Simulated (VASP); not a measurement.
# Gap of BN, level by level, part 2 of 3

Wanted: bands and gap of BN from one functional after another. LASPH is on for some levels and off for others; the table marks which. The start is a cell from a database of measured crystal structures.

VASP 6.6.1, plane waves and PAW; the level of theory is named at each step.

So far, least gap on mesh and path (eV): step 2 (bands, level LDA) 4.05; step 3 (bands, level PBEsol) 4.12; step 4 (bands, level PBE) 4.23; step 5 (bands, level r2SCAN) 4.84; step 6 (bands, level TB-mBJ) 6.00.

### 7. Bands with SCAN

This step: SCAN; plane waves and PAW (B, N) (VASP 6.6.1).

SCAN adds the kinetic-energy density; it is numerically more delicate than r2SCAN.

File INCAR:

```
SYSTEM = BN
PREC = Accurate
ENCUT = 520
EDIFF = 1E-06
NELM = 100
ISMEAR = 0
SIGMA = 0.02
LREAL = .FALSE.
ALGO = Normal
METAGGA = SCAN
LASPH = .TRUE.
NBANDS = 22
LORBIT = 11
LWAVE = .FALSE.
LCHARG = .FALSE.
KPAR = 8
```

File POSCAR:

```
BN
1.0
    2.5039900000      0.0000000000      0.0000000000
   -1.2519950000      2.1685189508      0.0000000000
    0.0000000000      0.0000000000      6.6612000000
B N
2 2
Direct
    0.3333333333      0.6666666667      0.2500000000
    0.6666666667      0.3333333333      0.7500000000
    0.3333333333      0.6666666667      0.7500000000
    0.6666666667      0.3333333333      0.2500000000
```

File KPOINTS:

```
Automatic mesh
0
Gamma
6 6 2
0 0 0
```

File KPOINTS_OPT:

```
Line mode
16
Line-mode
Reciprocal
  0.00000000   0.00000000   0.00000000 GAMMA
  0.50000000   0.00000000   0.00000000 M

  0.50000000   0.00000000   0.00000000 M
  0.33333333   0.33333333   0.00000000 K

  0.33333333   0.33333333   0.00000000 K
  0.00000000   0.00000000   0.00000000 GAMMA

  0.00000000   0.00000000   0.00000000 GAMMA
  0.00000000   0.00000000   0.50000000 A

  0.00000000   0.00000000   0.50000000 A
  0.50000000   0.00000000   0.50000000 L

  0.50000000   0.00000000   0.50000000 L
  0.33333333   0.33333333   0.50000000 H

  0.33333333   0.33333333   0.50000000 H
  0.00000000   0.00000000   0.50000000 A

  0.50000000   0.00000000   0.50000000 L
  0.50000000   0.00000000   0.00000000 M

  0.33333333   0.33333333   0.00000000 K
  0.33333333   0.33333333   0.50000000 H
```

PAW data sets: B and N (PBE family, release 64).

Launch:

```bash
$ mpirun -np 8 vasp_std
```

Elapsed: 50 s, on 8 MPI ranks of AMD EPYC 7R43, shared host; peak memory 1.1 GiB; 6.2 min of CPU time.

The electronic bands at the labelled points (eV, zero at the valence-band top; v1 is the highest filled band, c1 the lowest empty one):

| point | v4 | v3 | v2 | v1 | c1 | c2 | c3 | c4 |
| --- | --- | --- | --- | --- | --- | --- | --- | --- |
| Γ | -1.40 | -1.40 | -1.37 | -1.37 | 5.50 | 10.91 | 12.27 | 12.27 |
| 0.53 of the way | -4.50 | -3.25 | -3.19 | -2.58 | 7.63 | 9.10 | 9.71 | 11.17 |
| M | -4.34 | -4.27 | -1.49 | -0.48 | 4.74 | 6.19 | 10.12 | 10.59 |
| 0.53 of the way | -5.92 | -5.84 | -0.99 | -0.18 | 5.06 | 6.00 | 12.05 | 12.96 |
| K | -7.54 | -7.54 | -0.12 | -0.12 | 5.43 | 5.43 | 11.15 | 13.93 |
| 0.47 of the way | -4.39 | -4.33 | -3.90 | -2.06 | 8.43 | 8.71 | 8.73 | 13.16 |
| Γ | -1.40 | -1.40 | -1.37 | -1.37 | 5.50 | 10.91 | 12.27 | 12.27 |
| 0.47 of the way | -1.40 | -1.40 | -1.37 | -1.37 | 6.13 | 10.01 | 12.28 | 12.28 |
| A | -1.39 | -1.39 | -1.39 | -1.39 | 7.97 | 7.97 | 12.33 | 12.33 |
| 0.47 of the way | -4.02 | -4.02 | -2.92 | -2.92 | 8.73 | 8.73 | 11.22 | 11.22 |
| L | -4.31 | -4.31 | -0.97 | -0.97 | 5.22 | 5.22 | 10.55 | 10.55 |
| 0.47 of the way | -5.57 | -5.57 | -0.64 | -0.64 | 5.30 | 5.30 | 12.41 | 12.41 |
| H | -7.55 | -7.55 | -0.04 | -0.04 | 5.20 | 5.20 | 12.42 | 12.42 |
| 0.47 of the way | -4.37 | -4.37 | -3.05 | -3.05 | 8.30 | 8.30 | 11.56 | 11.56 |
| A | -1.39 | -1.39 | -1.39 | -1.39 | 7.97 | 7.97 | 12.33 | 12.33 |
| jump to L | -4.31 | -4.31 | -0.97 | -0.97 | 5.22 | 5.22 | 10.55 | 10.55 |
| 0.47 of the way | -4.33 | -4.29 | -1.32 | -0.64 | 4.85 | 5.81 | 10.33 | 10.60 |
| M | -4.34 | -4.27 | -1.49 | -0.48 | 4.74 | 6.19 | 10.12 | 10.59 |
| jump to K | -7.54 | -7.54 | -0.12 | -0.12 | 5.43 | 5.43 | 11.15 | 13.93 |
| 0.47 of the way | -7.54 | -7.54 | -0.08 | -0.08 | 5.33 | 5.33 | 11.44 | 13.82 |
| H | -7.55 | -7.55 | -0.04 | -0.04 | 5.20 | 5.20 | 12.42 | 12.42 |

Of the projections kept (B, N), the largest for each band there; the rest of the weight can lie on other orbitals:

| point | v4 | v3 | v2 | v1 | c1 | c2 | c3 | c4 |
| --- | --- | --- | --- | --- | --- | --- | --- | --- |
| Γ | N 0.70 | N 0.70 | N 0.70 | N 0.70 | N 0.99 | N 0.98 | B 0.83 | B 0.83 |
| M | N 0.59 | N 0.59 | N 0.84 | N 0.93 | B 0.99 | B 0.73 | B 0.54 | B 0.72 |
| K | B 0.52 | B 0.52 | N 0.99 | N 0.99 | B 0.95 | B 0.95 | - | N 0.80 |
| Γ | N 0.70 | N 0.70 | N 0.70 | N 0.70 | N 0.99 | N 0.98 | B 0.83 | B 0.83 |
| A | N 0.70 | N 0.70 | N 0.70 | N 0.70 | N 0.96 | N 0.96 | B 0.82 | B 0.82 |
| L | N 0.59 | N 0.59 | N 0.88 | N 0.88 | B 0.87 | B 0.87 | B 0.67 | B 0.67 |

The gap is 4.74 eV, indirect. Against LDA that is +0.70 eV; this run took 4.4 times the core time.

### 8. Starting orbitals for the hybrid

This step: PBE; plane waves and PAW (B, N) (VASP 6.6.1).

A hybrid converges badly from random orbitals, so a cheap semilocal run writes a WAVECAR on the same mesh first.

File INCAR:

```
SYSTEM = BN
PREC = Accurate
ENCUT = 520
EDIFF = 1E-05
NELM = 100
ISMEAR = 0
SIGMA = 0.02
LREAL = .FALSE.
ALGO = Normal
GGA = PE
NBANDS = 14
LORBIT = 11
LWAVE = .TRUE.
LCHARG = .FALSE.
KPAR = 8
```

POSCAR is that of step 7.

KPOINTS is that of step 7.

Launch:

```bash
$ mpirun -np 8 vasp_std
```

It took 3.2 s on 8 MPI ranks; peak memory 0.96 GiB; 19 s of CPU time.

The gap is read on the k-mesh alone, so it is an upper bound where the band edges lie off the mesh.

A gap read on the k-mesh alone can miss the band edges.

Numbers from this step:

```
SCF cycles                     : 12
bands                          : 14
free energy (TOTEN)            : -35.15 eV
Fermi energy                   : 2.407 eV
pressure                       : 3.478 GPa
valence top at k               : 0.3333, 0.3333, 0.5
least direct gap at k          : 0.3333, 0.3333, 0.5
gap on the k-mesh              : 4.275 eV
least direct gap on the k-mesh : 4.635 eV
```

### 9. Bands with HSE06

This step: HSE06; plane waves and PAW (B, N) (VASP 6.6.1).

HSE06 mixes in a quarter of exact exchange at short range, at far higher cost; in semiconductors this cures much of the gap error, while metals seldom gain.

File INCAR:

```
SYSTEM = BN
PREC = Accurate
ENCUT = 520
EDIFF = 1E-06
NELM = 100
ISMEAR = 0
SIGMA = 0.02
LREAL = .FALSE.
ALGO = Normal
LHFCALC = .TRUE.
AEXX = 0.25
GGA = PE
HFSCREEN = 0.2
LASPH = .TRUE.
NBANDS = 14
PRECFOCK = Fast
LORBIT = 11
LWAVE = .FALSE.
LCHARG = .FALSE.
KPAR = 8
```

POSCAR is that of step 8.

KPOINTS is that of step 8.

Edit KPOINTS_OPT of step 7 so:

```diff
@@ -1,3 +1,3 @@
 Line mode
-16
+6
 Line-mode
```

The WAVECAR or CHGCAR of an earlier step is read.

Launch:

```bash
$ mpirun -np 8 vasp_std
```

The job ended after 2 min (8 MPI ranks; peak memory 1.9 GiB).

The k-mesh is coarse for exact exchange; levels may shift by about 0.1 eV on a finer one.

The electronic bands at the labelled points (eV, zero at the valence-band top; v1 is the highest filled band, c1 the lowest empty one):

| point | v4 | v3 | v2 | v1 | c1 | c2 | c3 | c4 |
| --- | --- | --- | --- | --- | --- | --- | --- | --- |
| Γ | -1.60 | -1.60 | -1.56 | -1.56 | 6.41 | 12.00 | 13.29 | 13.31 |
| 0.60 of the way | -4.24 | -3.79 | -3.73 | -2.31 | 9.02 | 9.29 | 10.02 | 11.96 |
| M | -4.65 | -4.58 | -1.56 | -0.52 | 5.58 | 7.07 | 11.05 | 11.51 |
| 0.40 of the way | -5.66 | -5.58 | -1.25 | -0.31 | 5.77 | 6.97 | 12.29 | 12.99 |
| K | -7.98 | -7.98 | -0.10 | -0.10 | 6.27 | 6.27 | 12.02 | 14.88 |
| 0.40 of the way | -5.28 | -5.22 | -3.45 | -1.66 | 8.75 | 9.06 | 10.06 | 14.43 |
| Γ | -1.60 | -1.60 | -1.56 | -1.56 | 6.41 | 12.00 | 13.29 | 13.30 |
| 0.40 of the way | -1.60 | -1.60 | -1.57 | -1.57 | 6.89 | 11.28 | 13.31 | 13.31 |
| A | -1.58 | -1.58 | -1.58 | -1.58 | 8.95 | 8.95 | 13.36 | 13.36 |
| 0.60 of the way | -3.76 | -3.76 | -3.35 | -3.35 | 9.16 | 9.16 | 11.61 | 11.61 |
| L | -4.61 | -4.61 | -1.02 | -1.02 | 6.07 | 6.07 | 11.49 | 11.49 |
| 0.40 of the way | -5.62 | -5.62 | -0.75 | -0.75 | 6.14 | 6.14 | 12.94 | 12.94 |
| H | -7.99 | -7.99 | -0.03 | -0.03 | 6.04 | 6.04 | 13.30 | 13.30 |
| 0.40 of the way | -5.26 | -5.26 | -2.61 | -2.61 | 8.64 | 8.64 | 12.80 | 12.80 |
| A | -1.58 | -1.58 | -1.58 | -1.58 | 8.95 | 8.95 | 13.36 | 13.36 |
| jump to L | -4.61 | -4.61 | -1.02 | -1.02 | 6.07 | 6.07 | 11.49 | 11.49 |
| 0.40 of the way | -4.63 | -4.59 | -1.34 | -0.72 | 5.72 | 6.58 | 11.31 | 11.53 |
| M | -4.65 | -4.58 | -1.56 | -0.52 | 5.58 | 7.07 | 11.05 | 11.51 |
| jump to K | -7.98 | -7.98 | -0.10 | -0.10 | 6.27 | 6.27 | 12.02 | 14.88 |
| 0.40 of the way | -7.98 | -7.98 | -0.08 | -0.08 | 6.19 | 6.19 | 12.23 | 14.91 |
| H | -7.99 | -7.99 | -0.03 | -0.03 | 6.04 | 6.04 | 13.30 | 13.30 |

Of the projections kept (B, N), the largest for each band there; the rest of the weight can lie on other orbitals:

| point | v4 | v3 | v2 | v1 | c1 | c2 | c3 | c4 |
| --- | --- | --- | --- | --- | --- | --- | --- | --- |
| Γ | N 0.69 | N 0.69 | N 0.70 | N 0.70 | N 1.00 | N 0.98 | B 0.82 | B 0.82 |
| M | N 0.59 | N 0.59 | N 0.84 | N 0.93 | B 0.99 | B 0.75 | B 0.54 | B 0.72 |
| K | B 0.53 | B 0.53 | N 0.99 | N 0.99 | B 0.95 | B 0.95 | - | N 0.80 |
| Γ | N 0.69 | N 0.69 | N 0.70 | N 0.70 | N 1.00 | N 0.98 | B 0.83 | B 0.82 |
| A | N 0.69 | N 0.69 | N 0.69 | N 0.69 | N 0.96 | N 0.96 | B 0.82 | B 0.82 |
| L | N 0.59 | N 0.59 | N 0.88 | N 0.88 | B 0.87 | B 0.87 | B 0.67 | B 0.67 |

The gap is 5.58 eV, indirect. Against LDA that is +1.54 eV; this run took 11 times the core time, on fewer points of the path.

### 10. Bands with B3LYP

This step: B3LYP; plane waves and PAW (B, N) (VASP 6.6.1).

B3LYP, with a fifth of exact exchange, was fitted to molecules.

Edit INCAR of step 9 so:

```diff
@@ -10,5 +10,7 @@
 LHFCALC = .TRUE.
-AEXX = 0.25
-GGA = PE
-HFSCREEN = 0.2
+AEXX = 0.2
+GGA = B3
+AGGAX = 0.72
+AGGAC = 0.81
+ALDAC = 0.19
 LASPH = .TRUE.
@@ -16,2 +18,3 @@
 PRECFOCK = Fast
+HFRCUT = -1
 LORBIT = 11
```

POSCAR is that of step 9.

KPOINTS is that of step 9.

KPOINTS_OPT is that of step 9.

Launch:

```bash
$ mpirun -np 8 vasp_std
```

Wall time 2.1 min (8 MPI ranks); peak memory 1.1 GiB.

The k-mesh is coarse for unscreened exact exchange, which converges slowly with it.

Electronic bands along the path, in eV, zero at the valence-band top; v1 is the highest filled band, c1 the lowest empty one:

| point | v4 | v3 | v2 | v1 | c1 | c2 | c3 | c4 |
| --- | --- | --- | --- | --- | --- | --- | --- | --- |
| Γ | -1.67 | -1.67 | -1.63 | -1.63 | 6.79 | 12.24 | 13.60 | 13.61 |
| 0.60 of the way | -4.17 | -3.79 | -3.73 | -2.26 | 9.38 | 9.59 | 10.28 | 12.39 |
| M | -4.63 | -4.56 | -1.54 | -0.51 | 5.97 | 7.42 | 11.47 | 11.97 |
| 0.40 of the way | -5.59 | -5.52 | -1.22 | -0.30 | 6.14 | 7.30 | 12.65 | 13.40 |
| K | -7.82 | -7.82 | -0.11 | -0.11 | 6.62 | 6.62 | 12.47 | 15.14 |
| 0.40 of the way | -5.22 | -5.17 | -3.40 | -1.63 | 9.06 | 9.36 | 10.40 | 14.79 |
| Γ | -1.67 | -1.67 | -1.63 | -1.63 | 6.79 | 12.24 | 13.60 | 13.61 |
| 0.40 of the way | -1.67 | -1.67 | -1.64 | -1.64 | 7.26 | 11.57 | 13.62 | 13.62 |
| A | -1.65 | -1.65 | -1.65 | -1.65 | 9.29 | 9.29 | 13.67 | 13.67 |
| 0.60 of the way | -3.76 | -3.76 | -3.29 | -3.29 | 9.47 | 9.47 | 11.99 | 11.99 |
| L | -4.59 | -4.59 | -1.01 | -1.01 | 6.44 | 6.44 | 11.94 | 11.94 |
| 0.40 of the way | -5.56 | -5.56 | -0.73 | -0.73 | 6.49 | 6.49 | 13.33 | 13.33 |
| H | -7.83 | -7.83 | -0.03 | -0.03 | 6.39 | 6.39 | 13.73 | 13.73 |
| 0.40 of the way | -5.20 | -5.20 | -2.57 | -2.57 | 8.96 | 8.96 | 13.11 | 13.11 |
| A | -1.65 | -1.65 | -1.65 | -1.65 | 9.29 | 9.29 | 13.67 | 13.67 |
| jump to L | -4.59 | -4.59 | -1.01 | -1.01 | 6.44 | 6.44 | 11.94 | 11.94 |
| 0.40 of the way | -4.61 | -4.57 | -1.32 | -0.70 | 6.10 | 6.95 | 11.74 | 11.99 |
| M | -4.63 | -4.56 | -1.54 | -0.51 | 5.97 | 7.42 | 11.47 | 11.97 |
| jump to K | -7.82 | -7.82 | -0.11 | -0.11 | 6.62 | 6.62 | 12.47 | 15.14 |
| 0.40 of the way | -7.82 | -7.82 | -0.08 | -0.08 | 6.54 | 6.54 | 12.68 | 15.30 |
| H | -7.83 | -7.83 | -0.03 | -0.03 | 6.39 | 6.39 | 13.73 | 13.73 |

Of the projections kept (B, N), the largest for each band there; the rest of the weight can lie on other orbitals:

| point | v4 | v3 | v2 | v1 | c1 | c2 | c3 | c4 |
| --- | --- | --- | --- | --- | --- | --- | --- | --- |
| Γ | N 0.69 | N 0.69 | N 0.70 | N 0.70 | N 1.00 | N 0.98 | B 0.82 | B 0.82 |
| M | N 0.59 | N 0.59 | N 0.84 | N 0.93 | B 0.99 | B 0.74 | B 0.53 | B 0.72 |
| K | B 0.52 | B 0.52 | N 0.99 | N 0.99 | B 0.95 | B 0.95 | - | N 0.80 |
| Γ | N 0.69 | N 0.69 | N 0.70 | N 0.70 | N 1.00 | N 0.98 | B 0.82 | B 0.82 |
| A | N 0.70 | N 0.70 | N 0.70 | N 0.70 | N 0.96 | N 0.96 | B 0.82 | B 0.82 |
| L | N 0.59 | N 0.59 | N 0.88 | N 0.88 | B 0.87 | B 0.87 | B 0.67 | B 0.67 |

The gap is 5.97 eV, indirect. Against LDA that is +1.92 eV; this run took 11 times the core time, on fewer points of the path.

### 11. Dielectric constant for the exchange share

This step: PBE; plane waves and PAW (B, N) (VASP 6.6.1).

The share of exact exchange of the next level is the inverse of the dielectric constant, which this PBE response run supplies.

File INCAR:

```
SYSTEM = BN
PREC = Accurate
ENCUT = 520
EDIFF = 1E-08
NELM = 100
ISMEAR = 0
SIGMA = 0.01
LREAL = .FALSE.
ALGO = Normal
GGA = PE
NBANDS = 14
LORBIT = 11
LWAVE = .FALSE.
LCHARG = .FALSE.
KPAR = 8
LEPSILON = .TRUE.
```

POSCAR is that of step 10.

File KPOINTS:

```
Automatic mesh
0
Gamma
19 19 6
0 0 0
```

Launch:

```bash
$ mpirun -np 8 vasp_std
```

The job ended after 2.5 min (8 MPI ranks; peak memory 4.1 GiB; 19 min of CPU time).

Energies printed during the response cycles are not total energies of the cell.

Numbers from this step:

```yaml
irreducible_k_points: 160
fermi_energy: 2.347 eV
pressure: 3.468 GPa
valence_top_at_k: 0.3158, 0.3158, 0
conduction_bottom_at_k: 0.4737, 0.05263, 0
least_direct_gap_at_k: 0.3158, 0.3158, 0.3333
gap_on_the_k_mesh: 4.276 eV
least_direct_gap_on_the_k_mesh: 4.663 eV
```

Electronic dielectric tensor with local fields:

```
4.74 0.00 0.00
0.00 4.74 0.00
0.00 0.00 2.68
```

Born effective charge (e), principal values of the symmetric part by kind of site:

| atom | atoms with these values | low | middle | high | mean |
| --- | --- | --- | --- | --- | --- |
| B1 | 2 | 0.74 | 2.71 | 2.71 | 2.05 |
| N3 | 2 | -2.71 | -2.71 | -0.74 | -2.05 |

In full for B1:

```
2.71 0.00 0.00
0.00 2.71 0.00
0.00 0.00 0.74
```

The Born charges sum to zero; the printed set may have that rule imposed, so this is no test. The Born charge of N depends strongly on direction, from -2.71 to -0.74 e, beside a nominal -3.

### 12. Bands with r2SCAN-EpsX, ε∞ used 4.053

This step: r2SCAN-EpsX, exact-exchange share 1/4.053; plane waves and PAW (B, N) (VASP 6.6.1).

Here the share of exact exchange is set to the inverse of the computed dielectric constant, since screening weakens exchange.

File INCAR:

```
SYSTEM = BN
PREC = Accurate
ENCUT = 520
EDIFF = 1E-06
NELM = 100
ISMEAR = 0
SIGMA = 0.02
LREAL = .FALSE.
ALGO = Normal
LHFCALC = .TRUE.
AEXX = 0.247
METAGGA = R2SCAN
LASPH = .TRUE.
NBANDS = 14
PRECFOCK = Fast
HFRCUT = -1
LORBIT = 11
LWAVE = .FALSE.
LCHARG = .FALSE.
KPAR = 8
```

POSCAR is that of step 11.

File KPOINTS:

```
Automatic mesh
0
Gamma
6 6 2
0 0 0
```

KPOINTS_OPT is that of step 10.

Launch:

```bash
$ mpirun -np 8 vasp_std
```

Run time: 2.1 min. Hardware: 8 MPI ranks; peak memory 1.1 GiB.

Electronic bands along the path, in eV, zero at the valence-band top; v1 is the highest filled band, c1 the lowest empty one:

| point | v4 | v3 | v2 | v1 | c1 | c2 | c3 | c4 |
| --- | --- | --- | --- | --- | --- | --- | --- | --- |
| Γ | -1.60 | -1.60 | -1.56 | -1.56 | 7.31 | 13.15 | 14.49 | 14.50 |
| 0.60 of the way | -4.32 | -3.85 | -3.79 | -2.32 | 9.99 | 10.47 | 11.27 | 13.15 |
| M | -4.73 | -4.66 | -1.58 | -0.53 | 6.68 | 8.25 | 12.20 | 12.69 |
| 0.40 of the way | -5.77 | -5.69 | -1.25 | -0.31 | 6.89 | 8.15 | 13.45 | 14.20 |
| K | -8.17 | -8.17 | -0.11 | -0.11 | 7.48 | 7.48 | 12.96 | 16.10 |
| 0.40 of the way | -5.38 | -5.32 | -3.51 | -1.67 | 10.01 | 10.26 | 11.04 | 15.69 |
| Γ | -1.60 | -1.60 | -1.56 | -1.56 | 7.31 | 13.15 | 14.49 | 14.49 |
| 0.40 of the way | -1.59 | -1.59 | -1.56 | -1.56 | 7.80 | 12.38 | 14.50 | 14.50 |
| A | -1.58 | -1.58 | -1.58 | -1.58 | 9.93 | 9.93 | 14.56 | 14.56 |
| 0.60 of the way | -3.82 | -3.82 | -3.40 | -3.40 | 10.29 | 10.29 | 12.82 | 12.82 |
| L | -4.70 | -4.70 | -1.03 | -1.03 | 7.17 | 7.17 | 12.67 | 12.67 |
| 0.40 of the way | -5.73 | -5.73 | -0.74 | -0.74 | 7.25 | 7.25 | 14.16 | 14.16 |
| H | -8.18 | -8.18 | -0.03 | -0.03 | 7.23 | 7.23 | 14.28 | 14.28 |
| 0.40 of the way | -5.35 | -5.35 | -2.65 | -2.65 | 9.82 | 9.82 | 13.96 | 13.96 |
| A | -1.58 | -1.58 | -1.58 | -1.58 | 9.93 | 9.93 | 14.56 | 14.56 |
| jump to L | -4.70 | -4.70 | -1.03 | -1.03 | 7.17 | 7.17 | 12.67 | 12.67 |
| 0.40 of the way | -4.72 | -4.68 | -1.35 | -0.72 | 6.81 | 7.72 | 12.48 | 12.72 |
| M | -4.73 | -4.66 | -1.58 | -0.53 | 6.68 | 8.25 | 12.20 | 12.69 |
| jump to K | -8.17 | -8.17 | -0.11 | -0.11 | 7.48 | 7.48 | 12.96 | 16.10 |
| 0.40 of the way | -8.18 | -8.18 | -0.08 | -0.08 | 7.39 | 7.39 | 13.19 | 15.94 |
| H | -8.18 | -8.18 | -0.03 | -0.03 | 7.23 | 7.23 | 14.28 | 14.28 |

Of the projections kept (B, N), the largest for each band there; the rest of the weight can lie on other orbitals:

| point | v4 | v3 | v2 | v1 | c1 | c2 | c3 | c4 |
| --- | --- | --- | --- | --- | --- | --- | --- | --- |
| Γ | N 0.70 | N 0.70 | N 0.70 | N 0.70 | N 1.00 | N 0.99 | B 0.83 | B 0.82 |
| M | N 0.59 | N 0.59 | N 0.85 | N 0.93 | B 0.99 | B 0.75 | B 0.53 | B 0.72 |
| K | B 0.52 | B 0.52 | N 0.99 | N 0.99 | B 0.95 | B 0.95 | - | N 0.81 |
| Γ | N 0.70 | N 0.70 | N 0.70 | N 0.70 | N 1.00 | N 0.99 | B 0.83 | B 0.83 |
| A | N 0.70 | N 0.70 | N 0.70 | N 0.70 | N 0.96 | N 0.96 | B 0.83 | B 0.83 |
| L | N 0.59 | N 0.59 | N 0.89 | N 0.89 | B 0.88 | B 0.88 | B 0.67 | B 0.67 |

The gap is 6.68 eV, indirect. Against LDA that is +2.63 eV; this run took 11 times the core time, on fewer points of the path.

### 13. Bands with r2SCANh

This step: r2SCANh; plane waves and PAW (B, N) (VASP 6.6.1).

r2SCANh replaces a tenth of the r2SCAN exchange by exact exchange. A prediction first. If the gap is linear in the share of exact exchange, r2SCAN (4.84 eV at 0) and r2SCAN-EpsX (6.68 eV at 0.247) give a slope of 7.45 eV per unit share, so a share of 0.100 should give 5.58 eV.

Edit INCAR of step 12 so:

```diff
@@ -10,3 +10,3 @@
 LHFCALC = .TRUE.
-AEXX = 0.247
+AEXX = 0.1
 METAGGA = R2SCAN
```

POSCAR is that of step 12.

KPOINTS is that of step 12.

KPOINTS_OPT is that of step 12.

Launch:

```bash
$ mpirun -np 8 vasp_std
```

Elapsed: 2.1 min, on 8 MPI ranks; peak memory 1.2 GiB.

Electronic bands along the path, in eV, zero at the valence-band top; v1 is the highest filled band, c1 the lowest empty one:

| point | v4 | v3 | v2 | v1 | c1 | c2 | c3 | c4 |
| --- | --- | --- | --- | --- | --- | --- | --- | --- |
| Γ | -1.47 | -1.47 | -1.43 | -1.43 | 6.28 | 11.88 | 13.16 | 13.16 |
| 0.60 of the way | -4.13 | -3.64 | -3.58 | -2.22 | 8.91 | 9.25 | 9.98 | 11.90 |
| M | -4.49 | -4.42 | -1.51 | -0.49 | 5.58 | 7.08 | 10.99 | 11.46 |
| 0.40 of the way | -5.49 | -5.41 | -1.21 | -0.29 | 5.78 | 6.98 | 12.24 | 12.95 |
| K | -7.77 | -7.77 | -0.11 | -0.11 | 6.32 | 6.32 | 11.91 | 14.86 |
| 0.40 of the way | -5.12 | -5.06 | -3.36 | -1.59 | 8.76 | 9.02 | 9.96 | 14.43 |
| Γ | -1.47 | -1.47 | -1.43 | -1.43 | 6.28 | 11.88 | 13.16 | 13.16 |
| 0.40 of the way | -1.47 | -1.47 | -1.44 | -1.44 | 6.76 | 11.16 | 13.17 | 13.17 |
| A | -1.45 | -1.45 | -1.45 | -1.45 | 8.82 | 8.82 | 13.23 | 13.23 |
| 0.60 of the way | -3.61 | -3.61 | -3.25 | -3.25 | 9.09 | 9.09 | 11.57 | 11.57 |
| L | -4.45 | -4.45 | -0.98 | -0.98 | 6.06 | 6.06 | 11.44 | 11.44 |
| 0.40 of the way | -5.45 | -5.45 | -0.72 | -0.72 | 6.14 | 6.14 | 12.89 | 12.89 |
| H | -7.78 | -7.78 | -0.03 | -0.03 | 6.09 | 6.09 | 13.21 | 13.21 |
| 0.40 of the way | -5.09 | -5.09 | -2.53 | -2.53 | 8.61 | 8.61 | 12.76 | 12.76 |
| A | -1.45 | -1.45 | -1.45 | -1.45 | 8.82 | 8.82 | 13.23 | 13.23 |
| jump to L | -4.45 | -4.45 | -0.98 | -0.98 | 6.06 | 6.06 | 11.44 | 11.44 |
| 0.40 of the way | -4.47 | -4.43 | -1.29 | -0.68 | 5.72 | 6.58 | 11.25 | 11.48 |
| M | -4.49 | -4.42 | -1.51 | -0.49 | 5.58 | 7.08 | 10.99 | 11.46 |
| jump to K | -7.77 | -7.77 | -0.11 | -0.11 | 6.32 | 6.32 | 11.91 | 14.86 |
| 0.40 of the way | -7.77 | -7.77 | -0.08 | -0.08 | 6.24 | 6.24 | 12.13 | 14.82 |
| H | -7.78 | -7.78 | -0.03 | -0.03 | 6.09 | 6.09 | 13.21 | 13.21 |

Of the projections kept (B, N), the largest for each band there; the rest of the weight can lie on other orbitals:

| point | v4 | v3 | v2 | v1 | c1 | c2 | c3 | c4 |
| --- | --- | --- | --- | --- | --- | --- | --- | --- |
| Γ | N 0.70 | N 0.70 | N 0.70 | N 0.70 | N 1.00 | N 0.98 | B 0.83 | B 0.83 |
| M | N 0.59 | N 0.59 | N 0.85 | N 0.93 | B 0.99 | B 0.74 | B 0.54 | B 0.72 |
| K | B 0.52 | B 0.52 | N 0.99 | N 0.99 | B 0.95 | B 0.95 | - | N 0.80 |
| Γ | N 0.70 | N 0.70 | N 0.70 | N 0.70 | N 1.00 | N 0.98 | B 0.83 | B 0.83 |
| A | N 0.70 | N 0.70 | N 0.70 | N 0.70 | N 0.96 | N 0.96 | B 0.82 | B 0.82 |
| L | N 0.59 | N 0.59 | N 0.89 | N 0.89 | B 0.87 | B 0.87 | B 0.67 | B 0.67 |

The gap is 5.58 eV, indirect. Against LDA that is +1.54 eV; this run took 11 times the core time, on fewer points of the path. The straight line predicted 5.58 eV, which is +0.00 eV off.

[end of part 2 of 3]

[Lines on the potential files, build, host, timing and source positions are cut from VASP's logs without a mark.]

[Logs are printed without paths, hosts, clocks, repeated set-up lines and the standing remarks that a program may print on its own settings, such as how far it seeks lower states.]

[Hosts, paths, dates, database ids (printed as entryN), source tags and the programs' standing remarks are cut or masked in the printed files.]

[A measured line is paired with the nearest computed mode of its activity, which favours agreement.]

[In band tables of VASP the shares of atoms and orbitals are scaled to a sum of 1 inside the atoms' spheres.]
